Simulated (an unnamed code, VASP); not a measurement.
# ScPt3 (Pm-3m): VASP beside the unnamed code

Wanted: the spread between two codes on one cell, functional and k mesh. The cell is taken from a series of runs on this material, whose earlier steps may have relaxed, scaled, displaced or heated it; both programs get it as it stands.

Program: the unnamed code. Level of theory: plane waves, with VASP 6.6.1 beside it; PBEsol. Results are calculated unless marked as measured.

## Step 1: Set-up

Symmetry: Pm-3m, No. 221, cubic system. The conventional cell has a = 3.984 Å, b = 3.984 Å, c = 3.984 Å, α = 90.00°, β = 90.00°, γ = 90.00°. Sc has 12 Pt at 2.82 Å nearest. Nearest to Pt lie 8 Pt at 2.82 Å and 4 Sc at 2.82 Å. Farther neighbours are not listed.

Structure file:

```xyz
4
Lattice="3.9842 0.0000 0.0000 0.0000 3.9842 0.0000 0.0000 0.0000 3.9842" Properties=species:S:1:pos:R:3 pbc="T T T"
Sc    0.0000    0.0000    0.0000
Pt    1.9921    1.9921    0.0000
Pt    1.9921    0.0000    1.9921
Pt    0.0000    1.9921    1.9921
```

## Step 2: VASP: relaxation of cell and atoms, PBEsol

The relaxed volume is the usual yardstick between codes: in a stiff, nearly cubic crystal its relative difference is about their pressure difference at one cell divided by the bulk modulus.

Lines of VASP's logs that name or quote its potential files are left out.

INCAR reads:

```
ALGO = Normal
EDIFF = 1E-7
EDIFFG = -0.01
ENCUT = 600
GGA = PS
IBRION = 2
ISIF = 3
ISMEAR = -1
LASPH = True
LCHARG = False
LREAL = False
LWAVE = False
NELM = 60
NSW = 80
PREC = Accurate
SIGMA = 0.05
```

POSCAR reads:

```
ScPt3
1.0
    3.9842365000      0.0000000000      0.0000000000
    0.0000000000      3.9842365000      0.0000000000
    0.0000000000      0.0000000000      3.9842365000
Sc Pt
1 3
Direct
    0.0000000000      0.0000000000      0.0000000000
    0.5000000000      0.5000000000      0.0000000000
    0.5000000000      0.0000000000      0.5000000000
    0.0000000000      0.5000000000      0.5000000000
```

KPOINTS reads:

```
k-points
0
Gamma
  10 10 10
```

PAW data sets: Sc_sv and Pt (PBE family, release 64).

Run with:

```sh
$ mpirun -np 1 vasp_std > vasp.out
```

Numbers of over 12 decimals in the logs are rounded to 6 here.

The log of the run:

```text
[banner, memory and clock lines left out]
POSCAR found type information on POSCAR ScPt
 POSCAR found :  2 types and       4 ions
|                                                                             |
|                                                                             |
|     You enforced a specific xc type in the INCAR file but a different       |
|     [... a line on the potential file left out ...]
|     I HOPE YOU KNOW WHAT YOU ARE DOING!                                     |
|                                                                             |

 LDA part: xc-table for (Slater+PW92), standard interpolation
 POSCAR, INCAR and KPOINTS ok, starting setup
 FFT: planning ... GRIDC
 FFT: planning ... GRID_SOFT
 FFT: planning ... GRID
 WAVECAR not read
 entering main loop
N       E                     dE             d eps       ncg     rms          rms(c)
DAV:   1     0.417244606701E+03    0.41724E+03   -0.20990E+04  2688   0.196E+03
DAV:   2     0.150443881979E+02   -0.40220E+03   -0.39821E+03  2736   0.502E+02
DAV:   3    -0.327355854829E+02   -0.47780E+02   -0.46622E+02  4320   0.125E+02
DAV:   4    -0.340698124696E+02   -0.13342E+01   -0.13226E+01  3648   0.279E+01
DAV:   5    -0.341131556583E+02   -0.43343E-01   -0.43260E-01  3592   0.327E+00    0.191E+01
DAV:   6    -0.320665547828E+02    0.20466E+01   -0.54241E+00  3624   0.191E+01    0.795E+00
DAV:   7    -0.317791685774E+02    0.28739E+00   -0.15628E+00  4432   0.135E+01    0.299E+00
DAV:   8    -0.317389039999E+02    0.40265E-01   -0.19248E-01  4232   0.351E+00    0.173E+00
DAV:   9    -0.317316193796E+02    0.72846E-02   -0.15660E-02  3264   0.898E-01    0.420E-01
DAV:  10    -0.317308514826E+02    0.76790E-03   -0.15481E-03  4384   0.443E-01    0.652E-02
DAV:  11    -0.317308555290E+02   -0.40463E-05   -0.23756E-05  3784   0.467E-02    0.270E-02
DAV:  12    -0.317308584508E+02   -0.29218E-05   -0.46480E-06  4400   0.227E-02    0.396E-03
DAV:  13    -0.317308581709E+02    0.27993E-06   -0.23707E-07  2296   0.432E-03    0.685E-04
DAV:  14    -0.317308581903E+02   -0.19454E-07   -0.39208E-08  2296   0.314E-03
   1 F= -.31730858E+02 E0= -.31720517E+02  d E =-.317309E+02
       N       E                     dE             d eps       ncg     rms          rms(c)
DAV:   1    -0.338693950628E+02   -0.21385E+01   -0.53234E+01  3032   0.705E+01    0.121E+01
DAV:   2    -0.318616044694E+02    0.20078E+01   -0.91040E+00  3400   0.207E+01    0.344E+00
DAV:   3    -0.316508670015E+02    0.21074E+00   -0.91513E-01  3968   0.116E+01    0.130E+00
DAV:   4    -0.316308187048E+02    0.20048E-01   -0.10093E-01  4304   0.278E+00    0.896E-01
DAV:   5    -0.316328562331E+02   -0.20375E-02   -0.59146E-03  3200   0.497E-01    0.196E-01
DAV:   6    -0.316331859433E+02   -0.32971E-03   -0.13655E-03  4472   0.380E-01    0.362E-02
DAV:   7    -0.316331965358E+02   -0.10592E-04   -0.16795E-04  4184   0.151E-01    0.213E-02
DAV:   8    -0.316331891185E+02    0.74172E-05   -0.45732E-05  4160   0.789E-02    0.387E-03
DAV:   9    -0.316331889344E+02    0.18415E-06   -0.87612E-07  3176   0.803E-03    0.552E-04
DAV:  10    -0.316331890070E+02   -0.72580E-07   -0.36244E-08  2184   0.179E-03
   2 F= -.31633189E+02 E0= -.31624397E+02  d E =0.976692E-01
       N       E                     dE             d eps       ncg     rms          rms(c)
DAV:   1    -0.328442987389E+02   -0.12111E+01   -0.25757E+01  2968   0.494E+01    0.742E+00
DAV:   2    -0.319427264057E+02    0.90157E+00   -0.70914E+00  3576   0.161E+01    0.426E+00
DAV:   3    -0.317691191513E+02    0.17361E+00   -0.13234E+00  4400   0.122E+01    0.173E+00
DAV:   4    -0.317547839671E+02    0.14335E-01   -0.79246E-02  3248   0.201E+00    0.104E+00
DAV:   5    -0.317562717619E+02   -0.14878E-02   -0.65922E-03  3512   0.510E-01    0.262E-01
DAV:   6    -0.317562645799E+02    0.71819E-05   -0.16045E-03  4520   0.399E-01    0.294E-02
DAV:   7    -0.317562733801E+02   -0.88002E-05   -0.43276E-05  4336   0.503E-02    0.894E-03
DAV:   8    -0.317562730092E+02    0.37089E-06   -0.49942E-06  3832   0.153E-02    0.957E-04
DAV:   9    -0.317562730423E+02   -0.33118E-07   -0.13096E-07  2256   0.274E-03
   3 F= -.31756273E+02 E0= -.31746535E+02  d E =-.254149E-01
[... lines that VASP prints between these steps are left out, but for these:]
 reached required accuracy - stopping structural energy minimisation
```

Parts of OUTCAR (step 2):

```text
 ion  position               nearest neighbor table
   1  0.000  0.000  0.000-   2 2.82   3 2.82   4 2.82   3 2.82   4 2.82   2 2.82   4 2.82   4 2.82
                             2 2.82   3 2.82   3 2.82   2 2.82
   2  0.500  0.500  0.000-   1 2.82   3 2.82   4 2.82   3 2.82   4 2.82   1 2.82   3 2.82   3 2.82
                             1 2.82   4 2.82   4 2.82   1 2.82
   3  0.500  0.000  0.500-   1 2.82   2 2.82   4 2.82   1 2.82   2 2.82   2 2.82   4 2.82   2 2.82
                             1 2.82   4 2.82   1 2.82   4 2.82
   4  0.000  0.500  0.500-   1 2.82   2 2.82   3 2.82   1 2.82   2 2.82   1 2.82   3 2.82   1 2.82
                             2 2.82   3 2.82   2 2.82   3 2.82

----------------------------------------------------------------------------------------

  volume of cell :      63.2463

  direct lattice vectors                    reciprocal lattice vectors
     3.984236500  0.000000000  0.000000000     0.250989117  0.000000000  0.000000000
     0.000000000  3.984236500  0.000000000     0.000000000  0.250989117  0.000000000
     0.000000000  0.000000000  3.984236500     0.000000000  0.000000000  0.250989117

 Following reciprocal coordinates:
            Coordinates               Weight
  0.000000  0.000000  0.000000      1.000000
  0.100000  0.000000  0.000000      6.000000
  0.200000  0.000000  0.000000      6.000000
  0.300000  0.000000  0.000000      6.000000
  0.400000  0.000000  0.000000      6.000000
  0.500000  0.000000  0.000000      3.000000
  0.100000  0.100000  0.000000     12.000000
  0.200000  0.100000  0.000000     24.000000
  0.300000  0.100000  0.000000     24.000000
  0.400000  0.100000  0.000000     24.000000
  0.500000  0.100000  0.000000     12.000000
  0.200000  0.200000  0.000000     12.000000
  0.300000  0.200000  0.000000     24.000000
  0.400000  0.200000  0.000000     24.000000
  0.500000  0.200000  0.000000     12.000000
[...]
12       5.8296      2.00000
     13       5.8964      2.00000
     14       6.8253      2.00000
     15       7.1661      2.00000
     16       7.5106      2.00000
     17       7.6427      2.00000
     18       7.7359      2.00000
     19       8.2052      2.00000
     20       8.9941      1.99999
     21       9.1455      1.99983
     22      11.5757      0.00000
     23      11.9217      0.00000
     24      12.2370      0.00000

 k-point    17 :       0.4000    0.3000    0.0000
  band No.  band energies     occupation
      1     -39.0509      2.00000
      2     -17.8636      2.00000
      3     -17.8487      2.00000
      4     -17.8296      2.00000
      5       3.0444      2.00000
      6       4.4233      2.00000
      7       4.7494      2.00000
      8       4.7551      2.00000
      9       4.9618      2.00000
     10       5.3665      2.00000
     11       5.4037      2.00000
     12       5.6130      2.00000
     13       5.7466      2.00000
     14       6.6158      2.00000
     15       6.7289      2.00000
     16       7.1395      2.00000
     17       7.6277      2.00000
     18       7.7237      2.00000
     19       7.9289      2.00000
     20       8.7396      2.00000
     21       8.8283      2.00000
     22      11.4946      0.00000
     23      11.8944      0.00000
     24      12.0275      0.00000

 k-point    18 :       0.5000    0.3000    0.0000
  band No.  band energies     occupation
      1     -39.0506      2.00000
      2     -17.8670      2.00000
      3     -17.8488      2.00000
      4     -17.8304      2.00000
      5       3.4441      2.00000
      6       4.1561      2.00000
      7       4.8471      2.00000
      8       4.9735      2.00000
      9       5.1769      2.00000
     10       5.2374      2.00000
     11       5.4982      2.00000
     12       5.7444      2.00000
     13       6.0281      2.00000
     14       6.0483      2.00000
     15       6.7375      2.00000
     16       6.7498      2.00000
     17       7.6636      2.00000
     18       7.8338      2.00000
     19       7.8623      2.00000
     20       8.5908      2.00000
     21       8.6401      2.00000
     22      11.4573      0.00000
     23      11.9026      0.00000
     24      11.9172      0.00000

 k-point    19 :       0.4000    0.4000    0.0000
  band No.  band energies     occupation
      1     -39.0504      2.00000
      2     -17.8613      2.00000
      3     -17.8570      2.00000
      4     -17.8317      2.00000
      5       3.5491      2.00000
      6       4.4481      2.00000
      7       4.8749      2.00000
      8       4.9586      2.00000
      9       5.1549      2.00000
     10       5.4340      2.00000
     11       5.5965      2.00000
     12       5.6444      2.00000
     13       5.6779      2.00000
     14       6.4113      2.00000
     15       6.7201      2.00000
     16       7.1118      2.00000
     17       7.3128      2.00000
     18       7.5123      2.00000
     19       7.8416      2.00000
     20       8.3395      2.00000
     21       8.7399      2.00000
     22      11.5728      0.00000
     23      11.6850      0.00000
     24      12.0632      0.00000

 [... further k-points ...]

------------------------ aborting loop because EDIFF is reached ----------------------------------------

  FORCE on cell =-STRESS in cart. coord.  units (eV):
  Direction    XX          YY          ZZ          XY          YZ          ZX
  --------------------------------------------------------------------------------------
  augment   184.07793   184.07793   184.07793     0.00000    -0.00000     0.00000
  -------------------------------------------------------------------------------------
  Total       -0.0353408     -0.0353408     -0.0353408      0.0000000      0.0000000     -0.0000000
  in kB       -0.9168816     -0.9168816     -0.9168816      0.0000000      0.0000000     -0.0000000
  external PRESSURE =      -0.9168816 kB  Pullay stress =       0.0000000 kB

 VOLUME and BASIS-vectors are now :
 -----------------------------------------------------------------------------
  energy-cutoff  :      600.00
  volume of cell :       61.76
      direct lattice vectors                 reciprocal lattice vectors
     3.952677492  0.000000000 -0.000000000     0.252993067  0.000000000 -0.000000000
     0.000000000  3.952677492  0.000000000     0.000000000  0.252993067  0.000000000
     0.000000000  0.000000000  3.952677492     0.000000000  0.000000000  0.252993067

 POSITION                                       TOTAL-FORCE (eV/Angst)
 -----------------------------------------------------------------------------------
      0.00000      0.00000      0.00000        -0.000000      0.000000      0.000000
      1.97634      1.97634     -0.00000        -0.000000      0.000000      0.000000
      1.97634      0.00000      1.97634         0.000000      0.000000      0.000000
      0.00000      1.97634      1.97634         0.000000      0.000000      0.000000
 -----------------------------------------------------------------------------------
    total drift:                                0.000000     -0.000000     -0.000000

  FREE ENERGIE OF THE ION-ELECTRON SYSTEM (eV)
  ---------------------------------------------------
  free  energy   TOTEN  =       -31.7562730423 eV

  energy  without entropy=      -31.7367960927  energy(sigma->0) =      -31.74653457

 reached required accuracy - stopping structural energy minimisation

[... 5 further parts left out ...]
```

CONTCAR:

```
ScPt3
   1.00000000000000
     3.9526774923012140    0.0000000000000000   -0.0000000000000000
     0.0000000000000000    3.9526774923012140    0.0000000000000000
     0.0000000000000000    0.0000000000000000    3.9526774923012140
  Sc              Pt
     1     3
Direct
     0.0000000000000000    0.0000000000000000    0.0000000000000000
     0.5000000000000000    0.5000000000000000    0.0000000000000000
     0.5000000000000000    0.0000000000000000    0.5000000000000000
     0.0000000000000000    0.5000000000000000    0.5000000000000000
```

[end of part 1 of 2]

[Lines on the potential files, build, host, timing and source positions are cut from VASP's logs without a mark.]

[Logs are printed without paths, hosts, clocks, repeated set-up lines and the standing remarks that a program may print on its own settings, such as how far it seeks lower states.]

[Hosts, paths, dates, database ids (printed as entryN), source tags and the programs' standing remarks are cut or masked in the printed files.]

[VASP runs that did not converge can be left out without a line of their own.]
